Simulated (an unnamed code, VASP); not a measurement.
## Ge (Germanium) in two plane-wave programs

Wanted: the spread between two codes on one cell, functional and k mesh. The cell is taken from a series of runs on this material, whose earlier steps may have relaxed, scaled, displaced or heated it; both programs get it as it stands.

Calculated with the unnamed code; plane waves, with VASP 6.6.1 beside it; PBE0.

## Step 1: Starting point

Symmetry: Fd-3m, No. 227, cubic system. The conventional cell has a = 5.658 Å, b = 5.658 Å, c = 5.658 Å, α = 90.00°, β = 90.00°, γ = 90.00°. Ge has 4 Ge at 2.45 Å nearest.

As a file:

```cif
data_structure
_symmetry_space_group_name_H-M 'P 1'
_symmetry_Int_Tables_number 1
_cell_length_a 4.0007
_cell_length_b 4.0007
_cell_length_c 4.0007
_cell_angle_alpha 60.000
_cell_angle_beta 60.000
_cell_angle_gamma 60.000
_cell_volume 45.28
loop_
_atom_site_label
_atom_site_type_symbol
_atom_site_fract_x
_atom_site_fract_y
_atom_site_fract_z
_atom_site_occupancy
Ge1 Ge 0.00000 0.00000 0.00000 1
Ge2 Ge 0.25000 0.25000 0.25000 1
```

## Step 2: unnamed code: single point, PBE0

The unnamed code runs on its default PAW (the set named soft_2) files.

With cell and atoms fixed, the geometry can't cause a difference; cores, projectors, grids and the points listed under the comparison can.

input.yaml reads:

```yaml
crystal:
  lattice:
    - [0.0, 2.82891, 2.82891]
    - [2.82891, 0.0, 2.82891]
    - [2.82891, 2.82891, 0.0]
  atoms:
    - { symbol: Ge, position: [0.0, 0.0, 0.0] }
    - { symbol: Ge, position: [0.25, 0.25, 0.25] }
kpoints:
  mp_grid: { grid: [4, 4, 4] }
  band_path:
    path:
      - [0.0, 0.0, 0.0]
      - [0.5, 0.0, 0.5]
      - [0.625, 0.25, 0.625]
      - [0.375, 0.375, 0.75]
      - [0.5, 0.5, 0.5]
      - [0.5, 0.25, 0.75]
    npoints: 1
hamiltonian:
  xc: pbe0
scf:
  occupations: { method: fermi_dirac, width: 0.02 }
  n_extra_bands: 4
output:
  eigenvalues: true
```

The run is started by

```sh
$ dft run input.yaml --threads 3 --pin off --max-ram 92160MiB --backend cuda --events-out ev --progress --plain --runs-dir out --devices 1 --max-vram 13GiB
```

Numbers of over 12 decimals in the logs are rounded to 6 here.

The log of the run:

```text
scf.n_extra_bands = 4 over 14 filled bands (N_el = 28.0): the run solves 18 bands
GPUs: using 1 of 1 available (devices: 1).
Engine: dft, x86_64-unknown-linux-gnu
Pseudopotentials: kind: paw
Pseudopotential: Ge, paw, valence charge 14, recommended cutoff 420 eV (normal), Ge.paw
Functional definition: PBE0
  parameter a = 0.25
  parameter kappa = 0.804
  parameter beta = 0.066725
  exchange = (1 - a)*pbe_x(kappa = kappa, mu = beta*pi^2/3) + a*exact_x
  correlation = pbe_c(beta = beta)
device memory: the entry about to start is reckoned to put 0.8 GiB on a device that reports 39.7 GiB free (of which the cap on the GPU budget leaves the run 13.0 GiB)
GPU FFT provider: cuFFT
GPU libraries: cuBLAS 13.8.2, cuFFT 12.4.0, cuSOLVER 12.3.4
Crystal: 2 atoms, lattice volume = 45.278 Å³
Basis set: ecut = 420 eV, 893 PW (Γ)
Bands: 18, of which v1, the nominal top of the filled ones, is band 14 counted from 1 (13 counted from 0)
Symmetry: 48 space group operations
Space group: Fd-3m (ITA 227), of the structure as read, at distance tolerance 3.6e-5 Å
k-points: 8 of 64
Non-local potential: Ge, projectors of the file, l = 0: 2, l = 1: 2, l = 2: 3, l = 3: 1
PAW form: soft (Blöchl's): semilocal exchange-correlation on the pseudo side does not see the compensation charge
PAW frozen core: Ge, regenerated for the run's functional, and the local potential with it (the file was generated under x = pbe(κ = 0.804, μ = 0.219515), c = pbe(β = 0.066725))
PAW one-centre angular grid: Ge, 590 points (default); XC on 64 Gauss nodes
Initial density: superposition of atomic densities (neutral atoms: chi_scale 0, normalization atom), corrected by the library's trained network
Initial wavefunctions: pseudopotential atomic-orbital guess
GPU buffer pool allocated for 19683 grid points (all kernels)
GPU transforms: local potential and band sums: pruned to the plane-wave sphere, on 25×27×27
Functional: x = pbe(κ = 0.804, μ = 0.219515), c = pbe(β = 0.066725), warm-up for x = 0.75 pbe(κ = 0.804, μ = 0.219515) + 0.25 exact, c = pbe(β = 0.066725)
SCF iter   1: F=—  HF=-8589.681044 eV  |F-HF|=—  |Δ(HF+E_count)|=         —  Δρ=1.42e-3  dr2=1.11e-3  ethr=1.77e-3  ⟨swp⟩=5.6  Hψ=535  notcnv=0
preconditioner: auto → Kerker (q_TF=auto, 2.518 Å⁻¹)  [metal: Δε(μ)=0.038 eV  Ē_g=23.338 eV  σ=0.020 eV  W_gap=0.39  n_scr=14 (ndim 8)  ℏωp=29.2 eV  f_vac=0.080  D(μ)=1.00/eV (n_scr^D=8)]
SCF iter   2: F=—  HF=-8589.681230 eV  |F-HF|=—  |Δ(HF+E_count)|=   1.85e-4  Δρ=9.85e-4  dr2=6.45e-4  ethr=3.96e-6  ⟨swp⟩=3.6  Hψ=388  notcnv=0  defer=1
iter 3 solved again at ethr=1.73e-7 eV; its pass at ethr=2.30e-6 eV (dr2=4.85e-5 eV) is discarded
SCF iter   3: F=—  HF=-8589.681120 eV  |F-HF|=—  |Δ(HF+E_count)|=   1.09e-4  Δρ=2.94e-4  dr2=4.73e-5  ethr=1.73e-7  ⟨swp⟩=2.4  Hψ=572  notcnv=0
SCF iter   4: F=—  HF=-8589.681126 eV  |F-HF|=—  |Δ(HF+E_count)|=   5.24e-6  Δρ=1.60e-4  dr2=1.17e-5  ethr=1.69e-7  ⟨swp⟩=3.0  Hψ=345  notcnv=0
SCF iter   5: F=—  HF=-8589.681146 eV  |F-HF|=—  |Δ(HF+E_count)|=   2.01e-5  Δρ=3.97e-5  dr2=6.21e-7  ethr=4.19e-8  ⟨swp⟩=3.2  Hψ=294  notcnv=0
SCF iter   6: F=—  HF=-8589.681148 eV  |F-HF|=—  |Δ(HF+E_count)|=   1.98e-6  Δρ=1.96e-5  dr2=1.16e-7  ethr=2.22e-9  ⟨swp⟩=3.1  Hψ=327  notcnv=0
SCF iter   7: F=—  HF=-8589.681148 eV  |F-HF|=—  |Δ(HF+E_count)|=   6.75e-7  Δρ=2.97e-6  dr2=2.99e-9  ethr=4.15e-10  ⟨swp⟩=3.4  Hψ=321  notcnv=0
SCF iter   8: F=-8589.681148 eV  HF=-8589.681148 eV  |F-HF|=4.55e-10  |Δ(HF+E_count)|=   1.29e-8  Δρ=8.82e-7  dr2=1.57e-10  ethr=1.07e-11  ⟨swp⟩=4.0  Hψ=432  notcnv=0
SCF 1 converged in 8 iterations: F = -8589.681148 eV  dr2 = 1.57e-10
  greatest PAW one-centre occupation: 0.998 electrons in one spin orbital (limit 2), on the Ge atom at site 1 (counted from 0), in its partial waves of l = 2
device memory: the entry about to start is reckoned to put 1.6 GiB on a device that reports 41.5 GiB free (of which the cap on the GPU budget leaves the run 13.0 GiB)
GPU FFT provider: cuFFT
GPU libraries: cuBLAS 13.8.2, cuFFT 12.4.0, cuSOLVER 12.3.4
Initial density: handed on by an earlier stage of this run
Initial wavefunctions: those handed on with the density
GPU buffer pool allocated for 19683 grid points (all kernels)
GPU transforms: local potential and band sums: pruned to the plane-wave sphere, on 25×27×27
Functional: x = 0.75 pbe(κ = 0.804, μ = 0.219515) + 0.25 exact, c = pbe(β = 0.066725)
Exchange kernel: α = 0.2500, full range, Wigner–Seitz truncation, v(0) = 7046.2337 eV·Å³, q-mesh 4×4×4, nearest image of the exchange supercell L = 16.00 Å, pair-density grid 20×20×20, without the augmentation charges, whose exchange is taken in its separable form by FFT convolution over the k-point mesh (sized by the pseudopotential files, 24×24×24 at the most), smooth part of the exact exchange by density-matrix convolution in up to 929.8 MiB of GPU memory as planned if the GPU has room (build and FFT work areas not counted)
Frozen-core exchange: fock
iter 1 solved again at ethr=4.43e-5 eV; its pass at ethr=1.00e-1 eV (dr2=1.24e-2 eV) is discarded
[...]
eigensolver tolerance schedule calibrated: the retry pair's looser diagonalisation under-reported the residual by θ = 0.35 (0.11/decade); ethr = c·dr2/N_el runs at the constant in force after the calibration composes with the one it found (an armed cap, an earlier calibration), c = 8.9e-2
preconditioner: auto → none  [insulator: Δε(μ)=1.106 eV  Ē_g=27.477 eV  σ=0.020 eV  W_gap=1.00  n_scr=14 (ndim 8)  ℏωp=29.2 eV  f_vac=0.084  D(μ)=0.00/eV (n_scr^D=0)]
SCF iter   2: F=—  HF=-8591.462818 eV  |F-HF|=—  |Δ(HF+E_count)|=   1.56e-2  Δρ=3.53e-3  dr2=3.09e-3  ethr=4.43e-5  ⟨swp⟩=3.0  Hψ=428  notcnv=0
SCF iter   3: F=—  HF=-8591.462620 eV  |F-HF|=—  |Δ(HF+E_count)|=   1.98e-4  Δρ=1.76e-3  dr2=1.78e-3  ethr=5.34e-6  ⟨swp⟩=2.0  Hψ=256  notcnv=0
SCF iter   4: F=—  HF=-8591.462597 eV  |F-HF|=—  |Δ(HF+E_count)|=   2.30e-5  Δρ=2.38e-5  dr2=1.38e-3  ethr=1.21e-6  ⟨swp⟩=2.1  Hψ=257  notcnv=0
SCF iter   5: F=—  HF=-8591.476839 eV  |F-HF|=—  |Δ(HF+E_count)|=   1.42e-2  Δρ=1.23e-3  dr2=2.28e-4  ethr=7.85e-10  ⟨swp⟩=6.0  Hψ=721  notcnv=0
SCF iter   6: F=—  HF=-8591.476712 eV  |F-HF|=—  |Δ(HF+E_count)|=   1.27e-4  Δρ=1.99e-5  dr2=3.34e-5  ethr=7.85e-10  ⟨swp⟩=4.0  Hψ=545  notcnv=0
SCF iter   7: F=-8591.476956 eV  HF=-8591.476959 eV  |F-HF|=2.25e-6  |Δ(HF+E_count)|=   2.47e-4  Δρ=1.59e-4  dr2=4.61e-6  ethr=4.13e-10  ⟨swp⟩=5.0  Hψ=596  notcnv=0
SCF 2 stopped early in 7 iterations: F = -8591.476956 eV  dr2 = 4.61e-6
hybrid outer 1: dexx = +1.683e-2 eV, tail = 8.92e-5 eV
GPU FFT provider: cuFFT
GPU libraries: cuBLAS 13.8.2, cuFFT 12.4.0, cuSOLVER 12.3.4
GPU buffer pool allocated for 19683 grid points (all kernels)
GPU transforms: local potential and band sums: pruned to the plane-wave sphere, on 25×27×27
Exchange kernel: α = 0.2500, full range, Wigner–Seitz truncation, v(0) = 7046.2337 eV·Å³, q-mesh 4×4×4, nearest image of the exchange supercell L = 16.00 Å, pair-density grid 20×20×20, without the augmentation charges, whose exchange is taken in its separable form by FFT convolution over the k-point mesh (sized by the pseudopotential files, 24×24×24 at the most), smooth part of the exact exchange by density-matrix convolution in up to 929.8 MiB of GPU memory as planned if the GPU has room (build and FFT work areas not counted)
Frozen-core exchange: fock
SCF iter   1: F=—  HF=-8591.477543 eV  |F-HF|=—  |Δ(HF+E_count)|=         —  Δρ=9.17e-5  dr2=3.65e-6  ethr=1.59e-6  ⟨swp⟩=2.9  Hψ=300  notcnv=0
preconditioner: auto → none  [insulator: Δε(μ)=1.525 eV  Ē_g=27.291 eV  σ=0.020 eV  W_gap=1.00  n_scr=14 (ndim 8)  ℏωp=29.2 eV  f_vac=0.082  D(μ)=0.00/eV (n_scr^D=0)]
iter 2 solved again at ethr=2.01e-10 eV; its pass at ethr=4.59e-9 eV (dr2=5.64e-8 eV) is discarded
SCF iter   2: F=—  HF=-8591.477544 eV  |F-HF|=—  |Δ(HF+E_count)|=   6.94e-7  Δρ=1.25e-5  dr2=2.41e-6  ethr=2.01e-10  ⟨swp⟩=3.1  Hψ=701  notcnv=0  defer=2
SCF iter   3: F=-8591.477570 eV  HF=-8591.477570 eV  |F-HF|=5.24e-8  |Δ(HF+E_count)|=   2.55e-5  Δρ=2.32e-5  dr2=9.72e-8  ethr=2.01e-10  ⟨swp⟩=4.1  Hψ=477  notcnv=0
SCF 3 converged in 3 iterations: F = -8591.477570 eV  dr2 = 9.72e-8
hybrid outer 2: dexx = +1.841e-6 eV, tail = 3.02e-7 eV, Δε = 4.81e-3 eV (about 4.63e-4 eV left of the loop's levels)
device memory: the entry about to start is reckoned to put 0.3 GiB on a device that reports 41.3 GiB free (of which the cap on the GPU budget leaves the run 13.0 GiB)
NSCF: frozen V_eff on 6 k-points
hybrid SCF converged: 2 outer / 10 inner (+8 warm-up), last move |dexx| = 1.84e-6 eV, tail = 3.02e-7 eV
Stability not checked: this state was not tested for a lower state beside it, because the functional holds exact exchange (a hybrid, or Hartree-Fock), whose exchange loop this test does not read (fock_operator; see scf.lower_state_search)
Free energy (F): -8591.477570 eV
Frozen-core exchange: fock
Harris-Foulkes:  -8591.477570 eV  (|F-HF|=5.24e-8)
Internal energy: -8591.477570 eV  (E = F + TS)
E sigma→0 (E₀):  -8591.477570 eV
Fermi energy:    8.679463 eV
--- Per-component energies (eV) ---
  E_band       = -384.296023
  E_kinetic    = 221.859755
  E_local      = -4947.870143  (includes V_loc(G=0)·N_el)
  E_nonlocal   = 840.887728
  E_hartree    = 2176.564875
  E_xc         = -116.089097
  E_vxc        = -99.563836  (∫ρ·V_xc dr)
  E_exx        = -120.696288  (= α·E_x^exact, valence–valence)
  E_paw        = -3958.193944  (= ΣΔE_a)
  E_vpaw       = -511.340557  (= ΣTr[D̂ρ^β])
  E_aug_tail   = 0.000717  (compensation charges beyond the density's cutoff)
  E_ewald      = -2687.134708
  E_core_change = -0.806467  (= ΣΔE_core)
  E_smearing   = -0.000000  (= −TS)
  E_closure    = -0.000000  (closes the sum)
  Σ components = -8591.477570   (vs F -8591.477570, Δ=0.00e0)
--- Band table (eV; the first three rows and the last of 8) ---
  k-point 0: bands = [... 10 lower, -6.1974, 7.9193, 7.9193, 7.9193, 9.5190, 11.8428, 11.8428, 11.8428]
  k-point 1: bands = [... 10 lower, -5.3742, 2.8540, 6.9759, 6.9759, 9.9801, 12.9993, 12.9993, 15.2209]
  k-point 2: bands = [... 10 lower, -3.8629, -0.4464, 6.3752, 6.3752, 9.4455, 13.0936, 13.0936, 16.5636]
  k-point 7: bands = [... 10 lower, -1.7405, -1.7405, 3.6511, 3.6511, 13.8674, 13.8674, 14.0465, 14.0465]
```

Elapsed: 16 s, on 1 × NVIDIA H100 80GB HBM3 (shared by up to 6 runs) with 3 threads of AMD EPYC 7R13 (Zen 3), shared host; peak memory 1.1 GiB.

The column dr2 measures how far the density is from self-consistency, as an energy; F and HF (Harris–Foulkes) agree once it is small.

## Step 3: VASP: single point, PBE0

The same cell, functional, mesh and smearing now go to VASP, with its own data sets.

Lines of VASP's logs that name or quote its potential files are left out.

The run reads the wave functions of an earlier VASP run, which isn't shown here.

INCAR reads:

```
SYSTEM = Ge
PREC = Accurate
ENCUT = 410
EDIFF = 1E-06
NELM = 100
ISMEAR = -1
SIGMA = 0.02
LREAL = .FALSE.
ALGO = Normal
LHFCALC = .TRUE.
AEXX = 0.25
GGA = PE
LASPH = .TRUE.
NBANDS = 20
PRECFOCK = Fast
LORBIT = 11
LWAVE = .FALSE.
LCHARG = .FALSE.
KPAR = 8
ISIF = 2
```

POSCAR reads:

```
Ge
1.0
    0.0000000000      2.8289100000      2.8289100000
    2.8289100000      0.0000000000      2.8289100000
    2.8289100000      2.8289100000      0.0000000000
Ge
2
Direct
    0.0000000000      0.0000000000      0.0000000000
    0.2500000000      0.2500000000      0.2500000000
```

KPOINTS reads:

```
Automatic mesh
0
Gamma
4 4 4
0 0 0
```

PAW data sets: Ge_d (PBE family, release 64).

The run is started by

```sh
$ mpirun -np 8 vasp_std
```

The log of the run:

```text
[banner, memory and clock lines left out]
running    8 mpi-ranks, on    1 nodes
 distrk:  each k-point on    1 cores,    8 groups
 distr:  one band on    1 cores,    1 groups

 POSCAR found type information on POSCAR Ge
 POSCAR found :  1 types and       2 ions
|                                                                             |
|           W    W    AA    RRRRR   N    N  II  N    N   GGGG   !!!           |
|           W    W   A  A   R    R  NN   N  II  NN   N  G    G  !!!           |
|           W    W  A    A  R    R  N N  N  II  N N  N  G       !!!           |
|           W WW W  AAAAAA  RRRRR   N  N N  II  N  N N  G  GGG   !            |
|           WW  WW  A    A  R   R   N   NN  II  N   NN  G    G                |
|           W    W  A    A  R    R  N    N  II  N    N   GGGG   !!!           |
|                                                                             |
|     For optimal performance we recommend to set                             |
|       NCORE = 2 up to number-of-cores-per-socket                            |
|     NCORE specifies how many cores store one orbital (NPAR=cpu/NCORE).      |
|     This setting can greatly improve the performance of VASP for DFT.       |
|     The default, NCORE=1 might be grossly inefficient on modern             |
|     multi-core architectures or massively parallel machines. Do your        |
|     Unfortunately you need to use the default for GW and RPA                |
|     calculations (for HF NCORE is supported but not extensively tested      |
|     yet).                                                                   |
|                                                                             |

 LDA part: xc-table for (Slater+PW92), standard interpolation
 found WAVECAR, reading the header
 POSCAR, INCAR and KPOINTS ok, starting setup
 FFT: planning ... GRIDC
 FFT: planning ... GRID_SOFT
 FFT: planning ... GRID
 reading WAVECAR
 the WAVECAR file was read successfully
 initial charge from wavefunction
 entering main loop
       N       E                     dE             d eps       ncg     rms          rms(c)
DAV:   1    -0.114944097043E+02   -0.11494E+02   -0.86507E-01   420   0.173E+01    0.896E-01
DAV:   2    -0.114989000063E+02   -0.44903E-02   -0.47366E-02   376   0.274E+00    0.659E-01
DAV:   3    -0.114969755117E+02    0.19245E-02   -0.67757E-03   432   0.142E+00    0.451E-01
DAV:   4    -0.114966868510E+02    0.28866E-03   -0.78751E-04   388   0.466E-01    0.279E-01
DAV:   5    -0.114965867215E+02    0.10013E-03   -0.68608E-05   436   0.123E-01    0.169E-01
DAV:   6    -0.114965453353E+02    0.41386E-04   -0.10713E-05   344   0.402E-02    0.101E-01
DAV:   7    -0.114965282240E+02    0.17111E-04   -0.38070E-06   284   0.175E-02    0.596E-02
DAV:   8    -0.114965209930E+02    0.72310E-05   -0.15437E-06   264   0.965E-03    0.351E-02
DAV:   9    -0.114965178288E+02    0.31642E-05   -0.53920E-07   172   0.530E-03    0.206E-02
DAV:  10    -0.114965163899E+02    0.14389E-05   -0.21730E-07   172   0.349E-03    0.120E-02
DAV:  11    -0.114965157158E+02    0.67409E-06   -0.83002E-08   172   0.245E-03
   1 F= -.11496516E+02 E0= -.11496516E+02  d E =-.269353E-11
```

Parts of OUTCAR (step 3):

```text
ion  position               nearest neighbor table
   1  0.000  0.000  0.000-   2 2.45   2 2.45   2 2.45   2 2.45
   2  0.250  0.250  0.250-   1 2.45   1 2.45   1 2.45   1 2.45

  LATTYP: Found a face centered cubic cell.
 ALAT       =     5.6578200000

 Subroutine GETGRP returns: Found 48 space group operations
 (whereof 24 operations were pure point group operations)

The static configuration has the point symmetry T_d .
 The point group associated with its full space group is O_h .

 Found      8 irreducible k-points:

   k-points           NKPTS =      8   k-points in BZ     NKDIM =     64   number of bands    NBANDS=     20

   dimension x,y,z NGX =    28 NGY =   28 NGZ =   28
   dimension x,y,z NGXF=    56 NGYF=   56 NGZF=   56

   ENCUT  =  410.0 eV  30.13 Ry    5.49 a.u.   6.61  6.61  6.61*2*pi/ulx,y,z

   NELECT =      28.0000    total number of electrons

 k-points in reciprocal lattice and weights: Automatic mesh
   0.00000000  0.00000000  0.00000000       0.016
   0.25000000  0.00000000  0.00000000       0.125
   0.50000000  0.00000000  0.00000000       0.062
   0.25000000  0.25000000  0.00000000       0.094
   0.50000000  0.25000000  0.00000000       0.375
  -0.25000000  0.25000000  0.00000000       0.188
   0.50000000  0.50000000  0.00000000       0.047
  -0.25000000  0.50000000  0.25000000       0.094

  exchange ACFDT corr.  =         0.00000000  see jH, gK, PRB 81, 115126

 average (electrostatic) potential at core
       1 -66.8531       2 -66.8531

 E-fermi :   4.7793

 k-point     1 :       0.0000    0.0000    0.0000
  band No.  band energies     occupation
    ...
     10     -23.3716      2.00000
     11      -9.7773      2.00000
     12       4.3081      2.00000
     13       4.3081      2.00000
     14       4.3081      2.00000
     15       5.9849      0.00000
     16       8.2921      0.00000
     17       8.2921      0.00000
     18       8.2921      0.00000
     19      12.2956      0.00000
    ...

 k-point     2 :       0.2500    0.0000    0.0000
  band No.  band energies     occupation
    ...
     10     -23.3541      2.00000
     11      -8.9529      2.00000
     12      -0.7307      2.00000
     13       3.3678      2.00000
     14       3.3678      2.00000
     15       6.4336      0.00000
     16       9.4429      0.00000
     17       9.4429      0.00000
     18      11.6568      0.00000
     19      13.9243      0.00000
    ...

 k-point     3 :       0.5000    0.0000    0.0000
  band No.  band energies     occupation
    ...
     10     -23.3486      2.00000
     11      -7.4434      2.00000
     12      -4.0241      2.00000
     13       2.7768      2.00000
     14       2.7768      2.00000
     15       5.9011      0.00000
     16       9.5347      0.00000
     17       9.5347      0.00000
     18      12.9923      0.00000
     19      16.6827      0.00000
    ...

  Total        0.1448571      0.1448571      0.1448571      0.0000000     -0.0000000      0.0000000
  in kB        5.1258159      5.1258159      5.1258159      0.0000000     -0.0000000      0.0000000
  external PRESSURE =       5.1258159 kB  Pullay stress =       0.0000000 kB

  energy-cutoff  :      410.00
  volume of cell :       45.28
      direct lattice vectors                 reciprocal lattice vectors
     0.000000000  2.828910000  2.828910000    -0.176746521  0.176746521  0.176746521
     2.828910000  0.000000000  2.828910000     0.176746521 -0.176746521  0.176746521
     2.828910000  2.828910000  0.000000000     0.176746521  0.176746521 -0.176746521

 POSITION                                       TOTAL-FORCE (eV/Angst)
 -----------------------------------------------------------------------------------
      0.00000      0.00000      0.00000         0.000000      0.000000      0.000000
      1.41446      1.41446      1.41446        -0.000000     -0.000000     -0.000000
 -----------------------------------------------------------------------------------
    total drift:                                0.000001     -0.000000      0.000001

  FREE ENERGIE OF THE ION-ELECTRON SYSTEM (eV)
  ---------------------------------------------------
  free  energy   TOTEN  =       -11.4965157158 eV

  energy  without entropy=      -11.4965157158  energy(sigma->0) =      -11.49651572

 total charge
# of ion       s       p       d       tot
------------------------------------------
    1        1.091   1.320  10.028  12.439
    2        1.091   1.320  10.028  12.439
--------------------------------------------------
tot          2.182   2.641  20.055  24.878

[... 3 further parts left out ...]
```

The k-mesh is coarse for unscreened exact exchange, which converges slowly with it.

## Step 4: Differences

Known differences besides the potentials themselves: exact exchange at q = 0 is treated differently, which shows on coarse meshes; VASP keeps PBE cores, the unnamed code makes them for the functional; the cutoff is 420 eV in the unnamed code and 410 eV in VASP; VASP takes a coarser grid for exact exchange (PRECFOCK = Fast). Total energies have different zeros and are not compared.

The two programs side by side:

```
              quantity  unnamed  VASP  difference
gap on the k mesh (eV)   1.526  1.593      -0.067
```

A gap on the mesh is an upper bound, since the band edges may lie between its points.

## Step 5: Results

- difference in gap on the k mesh (single point, PBE0): -0.067 eV

What this shows: The difference in gap on the k mesh is -0.067 eV (single point, PBE0), within the 0.08 eV picked in this series as the mark of a large difference. How closely two codes agree says nothing of how well the functional describes the real material.

[Lines on the potential files, build, host, timing and source positions are cut from VASP's logs without a mark.]

[Logs are printed without paths, hosts, clocks, repeated set-up lines and the standing remarks that a program may print on its own settings, such as how far it seeks lower states.]

[Hosts, paths, dates, database ids (printed as entryN), source tags and the programs' standing remarks are cut or masked in the printed files.]

[VASP runs that did not converge can be left out without a line of their own.]
